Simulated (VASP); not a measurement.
# KP2Ru2 (I4/mmm) in VASP: notebook, part 2 of 2

VASP 6.6.1.

### 3 Relaxation of shape and atoms at fixed volume, r2SCAN (18.38 Å³/atom)

This run uses another cell than the first one, of 18.38 Å³/atom.

POSCAR

```
KP2Ru2
1.0
   -1.9760105367      1.9760105367      5.8854427887
    1.9760105367     -1.9760105367      5.8854427887
    1.9760105367      1.9760105367     -5.8854427887
K P Ru
1 2 2
Direct
    0.0000000000      0.0000000000      0.0000000000
    0.3441406683      0.3441406683      0.0000000000
    0.6558593317      0.6558593317      0.0000000000
    0.7500000000      0.2500000000      0.5000000000
    0.2500000000      0.7500000000      0.5000000000
```

INCAR.step1

```
SYSTEM = KP2Ru2
PREC     = Accurate       ! precision mode
ENCUT    = 600            ! plane-wave cutoff, eV
ISMEAR   = 0              ! smearing method
SIGMA    = 0.1            ! smearing width, eV
LREAL    = .False.        ! projectors in reciprocal space
LASPH    = .True.         ! aspherical terms in the spheres
NELM     = 60             ! most SCF steps
GGA      = PE             ! functional
ALGO     = Normal         ! electronic algorithm
EDIFF    = 1E-4           ! SCF threshold, eV
LWAVE    = .True.         ! write WAVECAR
LCHARG   = .False.        ! write CHGCAR
KPAR     = 4
```

INCAR.step2

```
SYSTEM = KP2Ru2
PREC     = Accurate       ! precision mode
ENCUT    = 600            ! plane-wave cutoff, eV
EDIFF    = 1E-6           ! SCF threshold, eV
ISMEAR   = 0              ! smearing method
SIGMA    = 0.1            ! smearing width, eV
LREAL    = .False.        ! projectors in reciprocal space
LASPH    = .True.         ! aspherical terms in the spheres
NELM     = 60             ! most SCF steps
ALGO     = Normal         ! electronic algorithm
ISIF     = 4              ! what is computed and relaxed
LWAVE    = .False.        ! write WAVECAR
LCHARG   = .False.        ! write CHGCAR
METAGGA  = R2SCAN         ! meta-GGA
LMIXTAU  = .True.       
IBRION   = 2              ! ionic algorithm
NSW      = 50             ! ionic steps
EDIFFG   = -0.01          ! ionic threshold
ISTART   = 1            
KPAR     = 4
```

KPOINTS

```
regular mesh
0
Gamma
  12 12 12
  0 0 0
```

Potentials or basis: VASP PAW PBE potentials, release 64 (K_sv, P, Ru_pv).

On the command line:

```
> cat potpaw_PBE.64/K_sv/POTCAR potpaw_PBE.64/P/POTCAR potpaw_PBE.64/Ru_pv/POTCAR > POTCAR
> cp INCAR.step1 INCAR
> mpirun -np 4 vasp_std > vasp.out
> cp INCAR.step2 INCAR
> mpirun -np 4 vasp_std > vasp.out
```

OUTCAR:

```text
SYSTEM = KP2Ru2
   PREC = Accurate
   ENCUT = 600
   EDIFF = 1E-6
   ISMEAR = 0
   LREAL = .False.
   LASPH = .True.
   NELM = 60
   ISIF = 4
   METAGGA = R2SCAN
   IBRION = 2
   NSW = 50
   EDIFFG = -0.01
   ISTART = 1

 ion  position               nearest neighbor table
   1  0.000  0.000  0.000-   3 3.34   3 3.34   3 3.34   2 3.34   3 3.34   2 3.34   2 3.34   2 3.34
                             5 3.54   4 3.54   5 3.54   4 3.54   4 3.54   4 3.54   5 3.54   5 3.54
   2  0.344  0.344  0.000-   4 2.27   5 2.27   5 2.27   4 2.27   1 3.34   1 3.34   1 3.34   1 3.34

   3  0.656  0.656  0.000-   4 2.27   5 2.27   5 2.27   4 2.27   1 3.34   1 3.34   1 3.34   1 3.34

   4  0.750  0.250  0.500-   3 2.27   2 2.27   2 2.27   3 2.27   5 2.79   5 2.79   5 2.79   5 2.79
                             1 3.54   1 3.54   1 3.54   1 3.54
   5  0.250  0.750  0.500-   3 2.27   2 2.27   2 2.27   3 2.27   4 2.79   4 2.79   4 2.79   4 2.79
                             1 3.54   1 3.54   1 3.54   1 3.54

  LATTYP: Found a body centered tetragonal cell.
 ALAT       =     3.9520210734
 C/A-ratio  =     2.9784470677

  Lattice vectors:

 A1 = (  -1.9760105367,   1.9760105367,   5.8854427887)
 A2 = (   1.9760105367,  -1.9760105367,   5.8854427887)
 A3 = (   1.9760105367,   1.9760105367,  -5.8854427887)

Analysis of symmetry for initial positions (statically):
=====================================================================
 Subroutine PRICEL returns:
 Original cell was already a primitive cell.

 Routine SETGRP: Setting up the symmetry group for a
 body centered tetragonal supercell.

 Subroutine GETGRP returns: Found 16 space group operations
 (whereof 16 operations were pure point group operations)
 out of a pool of 16 trial point group operations.

The static configuration has the point symmetry D_4h.

Analysis of symmetry for dynamics (positions and initial velocities):
[... 142 lines left out ...]
   METAGGA = R2SCAN    functional components
   LHFCALC =     F    Hartree Fock is set to
   AEXX    =    0.0000 exact exchange contribution
   IVDW    =     0    specifies the selected vdW correction
   LEPSILON=     F    determine dielectric tensor
   LRPA    =     F    only Hartree local field effects (RPA)
 conjugate gradient relaxation of ions
 non-spin polarized calculation
 Gauss-broadening in eV      SIGMA  =   0.10
  energy-cutoff  :      600.00
  volume of cell :       91.92
 maximum number of plane-waves:      3089
 NGX is ok and might be reduce to    54
   NGX = 25   NGY = 25   NGZ = 25

--------------------------------------- Ionic step        1  -------------------------------------------

 number of electron      47.0000002 magnetization

 Free energy of the ion-electron system (eV)
  ---------------------------------------------------
  ext. energy  EPLUGINS =         0.00000000
  ---------------------------------------------------
  free energy    TOTEN  =       -78.35448923 eV

  energy without entropy =      -78.34581445  energy(sigma->0) =      -78.35015184

------------------------ aborting loop because EDIFF is reached ----------------------------------------

  FORCE on cell =-STRESS in cart. coord.  units (eV):
  Direction    XX          YY          ZZ          XY          YZ          ZX
  --------------------------------------------------------------------------------------
  -------------------------------------------------------------------------------------
  Total        4.9363759      4.9363759      3.4740219      0.0000000     -0.0000000      0.0000000
  in kB       86.0401494     86.0401494     60.5515819      0.0000000     -0.0000000      0.0000000
  external PRESSURE =      77.5439602 kB  Pullay stress =       0.0000000 kB
[... 182 lines left out ...]
--------------------------------------- Ionic step        6  -------------------------------------------

 number of electron      47.0000000 magnetization

 Free energy of the ion-electron system (eV)
  ---------------------------------------------------
  ext. energy  EPLUGINS =         0.00000000
  ---------------------------------------------------
  free energy    TOTEN  =       -78.38349998 eV

  energy without entropy =      -78.37512059  energy(sigma->0) =      -78.37931028

 E-fermi :   6.5251     XC(G=0): -11.3587

 val. band max:        6.5156428127   @ k =   0.2500   0.2500  -0.0000
 cond. band min:       6.5330580254   @ k =   0.2500   0.0833  -0.0000
 fundamental gap:      0.0174152127
 Fermi energy:         6.5251475885

 k-point     1 :       0.0000    0.0000    0.0000
  band No.  band energies     occupation
      1     -37.5485      2.00000
      2     -37.5485      2.00000
      3     -37.1813      2.00000
      4     -37.1813      2.00000
      5     -37.1350      2.00000
      6     -37.0379      2.00000
[... 733 lines left out ...]
     27       9.3760      0.00000
     28       9.7185      0.00000

 [... further k-points ...]

------------------------ aborting loop because EDIFF is reached ----------------------------------------

  FORCE on cell =-STRESS in cart. coord.  units (eV):
  Direction    XX          YY          ZZ          XY          YZ          ZX
  --------------------------------------------------------------------------------------
  -------------------------------------------------------------------------------------
  Total        2.6568038      2.6568038      2.6466158      0.0000000     -0.0000000      0.0000000
  in kB       46.3076152     46.3076152     46.1300415      0.0000000     -0.0000000      0.0000000
  external PRESSURE =      46.2484240 kB  Pullay stress =       0.0000000 kB
[... 20 lines left out ...]
  FREE ENERGIE OF THE ION-ELECTRON SYSTEM (eV)
  ---------------------------------------------------
  free  energy   TOTEN  =       -78.3834999782 eV

  energy  without entropy=      -78.3751205854  energy(sigma->0) =      -78.37931028

 reached required accuracy - stopping structural energy minimisation
```

OSZICAR.step1:

```text
N       E                     dE             d eps       ncg     rms          rms(c)
DAV:   1     0.487722107963E+03    0.48772E+03   -0.28070E+04  9200   0.183E+03
DAV:   2    -0.921285528141E+01   -0.49693E+03   -0.48267E+03  9700   0.491E+02
DAV:   3    -0.340305149550E+02   -0.24818E+02   -0.24011E+02 12188   0.997E+01
DAV:   4    -0.347507429495E+02   -0.72023E+00   -0.71785E+00 12460   0.141E+01
DAV:   5    -0.347736890538E+02   -0.22946E-01   -0.22936E-01 12348   0.234E+00    0.259E+01
DAV:   6    -0.336179970478E+02    0.11557E+01   -0.82848E+00  9860   0.199E+01    0.810E+00
DAV:   7    -0.333342115536E+02    0.28379E+00   -0.26871E+00  9948   0.110E+01    0.738E+00
DAV:   8    -0.332198938561E+02    0.11432E+00   -0.42643E-01 10452   0.477E+00    0.146E+00
DAV:   9    -0.332195140375E+02    0.37982E-03   -0.51224E-02 11712   0.125E+00    0.515E-01
DAV:  10    -0.332187493838E+02    0.76465E-03   -0.81950E-03  9976   0.568E-01    0.137E-01
DAV:  11    -0.332187601649E+02   -0.10781E-04   -0.40174E-04  9144   0.126E-01
   1 F= -.33218760E+02 E0= -.33214122E+02  d E =-.927645E-02
```

It took 38 min on 4 MPI ranks of Intel Xeon 6975P-C (Granite Rapids), shared host; peak memory 0.82 GiB.

What came out:

```yaml
Free_energy: -78.3835 eV
Energy_gained_by_relaxing: 5.8 meV/atom
Ionic_steps: 6
Pressure_after_relaxing: 4.6 GPa
Largest_force_after_relaxing: 0.007 eV/Å
Band_gap_on_the_k_mesh: zero (an odd number of electrons rules out a gap without spin polarisation)
```

Forces in eV/Å, atoms in the order of the input:
```
K    0.000  0.000  0.000
P    0.000  0.000  0.007
P    0.000  0.000 -0.007
Ru   0.000  0.000  0.000
Ru   0.000  0.000  0.000
```

Step by step:
```
step  energy change (eV)  largest force (eV/Å)  pressure (GPa)  volume (Å³)
   1              0.0000                0.5422            7.75        91.92
   2             -0.0264                0.1168            5.48        91.92
   3             -0.0285                0.0468            4.61        91.92
   4             -0.0285                0.0354            4.67        91.92
   5             -0.0289                0.0121            4.64        91.92
   6             -0.0290                0.0072            4.62        91.92
```

Final structure:
```yaml
crystal:
  lattice:
    - [-1.99184, 1.99184, 5.79225]
    - [1.99184, -1.99184, 5.79225]
    - [1.99184, 1.99184, -5.79225]
  atoms:
    - { symbol: K, position: [0.00000, 0.00000, 0.00000] }
    - { symbol: P, position: [0.34691, 0.34691, 0.00000] }
    - { symbol: P, position: [0.65309, 0.65309, 0.00000] }
    - { symbol: Ru, position: [0.75000, 0.25000, 0.50000] }
    - { symbol: Ru, position: [0.25000, 0.75000, 0.50000] }
```

Caveat: the PAW data sets were made with another functional, which shifts forces and pressure a little.

### 4 Relaxation of shape and atoms at fixed volume, r2SCAN (18.99 Å³/atom)

This run uses another cell than the first one, of 18.99 Å³/atom.

POSCAR

```
KP2Ru2
1.0
   -1.9827798457      1.9827798457      6.0380280213
    1.9827798457     -1.9827798457      6.0380280213
    1.9827798457      1.9827798457     -6.0380280213
K P Ru
1 2 2
Direct
    0.0000000000      0.0000000000      0.0000000000
    0.3414652081      0.3414652081      0.0000000000
    0.6585347919      0.6585347919      0.0000000000
    0.7500000000      0.2500000000      0.5000000000
    0.2500000000      0.7500000000      0.5000000000
```

INCAR.step1

```
SYSTEM = KP2Ru2
PREC = Accurate
ENCUT = 600
ISMEAR = 0
SIGMA = 0.1
LREAL = .False.
LASPH = .True.
NELM = 80
GGA = PE
ALGO = Normal
EDIFF = 1E-4
LWAVE = .True.
LCHARG = .False.
KPAR = 4
```

INCAR.step2

```
SYSTEM = KP2Ru2
PREC = Accurate
ENCUT = 600
EDIFF = 1E-7
ISMEAR = 0
SIGMA = 0.1
LREAL = .False.
LASPH = .True.
NELM = 80
ALGO = Normal
ISIF = 4
LWAVE = .False.
LCHARG = .False.
METAGGA = R2SCAN
LMIXTAU = .True.
IBRION = 2
NSW = 50
EDIFFG = -0.01
ISTART = 1
KPAR = 4
```

KPOINTS

```
Automatic mesh
0
Gamma
  12 12 12
  0 0 0
```

On the command line:

```
> cat potpaw_PBE.64/K_sv/POTCAR potpaw_PBE.64/P/POTCAR potpaw_PBE.64/Ru_pv/POTCAR > POTCAR
> cp INCAR.step1 INCAR
> mpirun -np 4 vasp_std > vasp.out
> cp INCAR.step2 INCAR
> mpirun -np 4 vasp_std > vasp.out
```

Run time: 42 min. Hardware: 4 MPI ranks of Intel Xeon 6975P-C (Granite Rapids), shared host; peak memory 0.83 GiB.

The run converged. Its results:

```
Free energy                  : -78.4544 eV
Energy gained by relaxing    : 5.3 meV/atom
Ionic steps                  : 6
Pressure after relaxing      : 2.9 GPa
Largest force after relaxing : 0.010 eV/Å
Band gap on the k mesh       : zero (an odd number of electrons rules out a gap without spin polarisation)
```

Forces on the atoms (eV/Å):
```
K    0.000  0.000  0.000
P    0.000  0.000  0.010
P    0.000  0.000 -0.010
Ru   0.000  0.000  0.000
Ru   0.000  0.000  0.000
```

Step by step:
```tsv
step	energy change (eV)	largest force (eV/Å)	pressure (GPa)	volume (Å³)
1	0.0000	0.5196	5.78	94.95
2	-0.0243	0.1212	3.68	94.95
3	-0.0264	0.0325	2.88	94.95
4	-0.0264	0.0221	2.93	94.95
5	-0.0265	0.0066	2.92	94.95
6	-0.0266	0.0097	2.90	94.95
```

Final structure:
```
CELL_PARAMETERS angstrom
-1.99747 1.99747 5.94953
1.99747 -1.99747 5.94953
1.99747 1.99747 -5.94953
ATOMIC_POSITIONS crystal
K 0.00000 0.00000 0.00000
P 0.34410 0.34410 0.00000
P 0.65590 0.65590 0.00000
Ru 0.75000 0.25000 0.50000
Ru 0.25000 0.75000 0.50000
```

Levels at points of the mesh, in eV from the Fermi level:
```
           k point  band 21  band 22  band 23  band 24  band 25  band 26  band 27  band 28
(0.00, 0.00, 0.00)    -0.27    -0.04     0.66     0.66     1.75     3.91     3.97     4.24
(0.50, 0.00, 0.00)    -2.15    -2.11    -0.90    -0.46     2.79     3.00     3.01     3.63
(0.50, 0.50, 0.00)    -2.46    -0.87    -0.70    -0.70    -0.14    -0.12     2.02     2.07
(0.50, 0.50, 0.50)    -0.26     0.75     0.75     1.32     1.74     1.75     4.60     4.60
```

Caveat: the PAW data sets were made with another functional, which shifts forces and pressure a little.

### 5 Summary

| cell | gap on the mesh (eV) | pressure (GPa) | largest force (eV/Å) |
| --- | --- | --- | --- |
| relaxed from a = 6.369 Å, angles 144.0, 144.0, 51.9°, 5 atoms, atomic positions A | none | 6.6 | 0.01 |
| relaxed from a = 6.515 Å, angles 144.7, 144.7, 50.8°, 5 atoms, atomic positions B | none | 4.6 | 0.01 |
| relaxed from a = 6.657 Å, angles 145.3, 145.3, 49.8°, 5 atoms, atomic positions C | none | 2.9 | 0.01 |

Alike in all rows: task relaxation of shape and atoms at fixed volume; level r2SCAN; potentials or basis VASP PAW PBE potentials, release 64 (K_sv, P, Ru_pv); no spin polarisation; k mesh 12 × 12 × 12; cutoff (eV) 600; smearing gaussian 0.1 eV.

Caveats: the PAW data sets were made with another functional, which shifts forces and pressure a little.

Total energies depend on the potentials used, so only differences within one code and one set of settings carry meaning.

The gap in the log of VASP goes by the Fermi energy; the results here count the filled bands.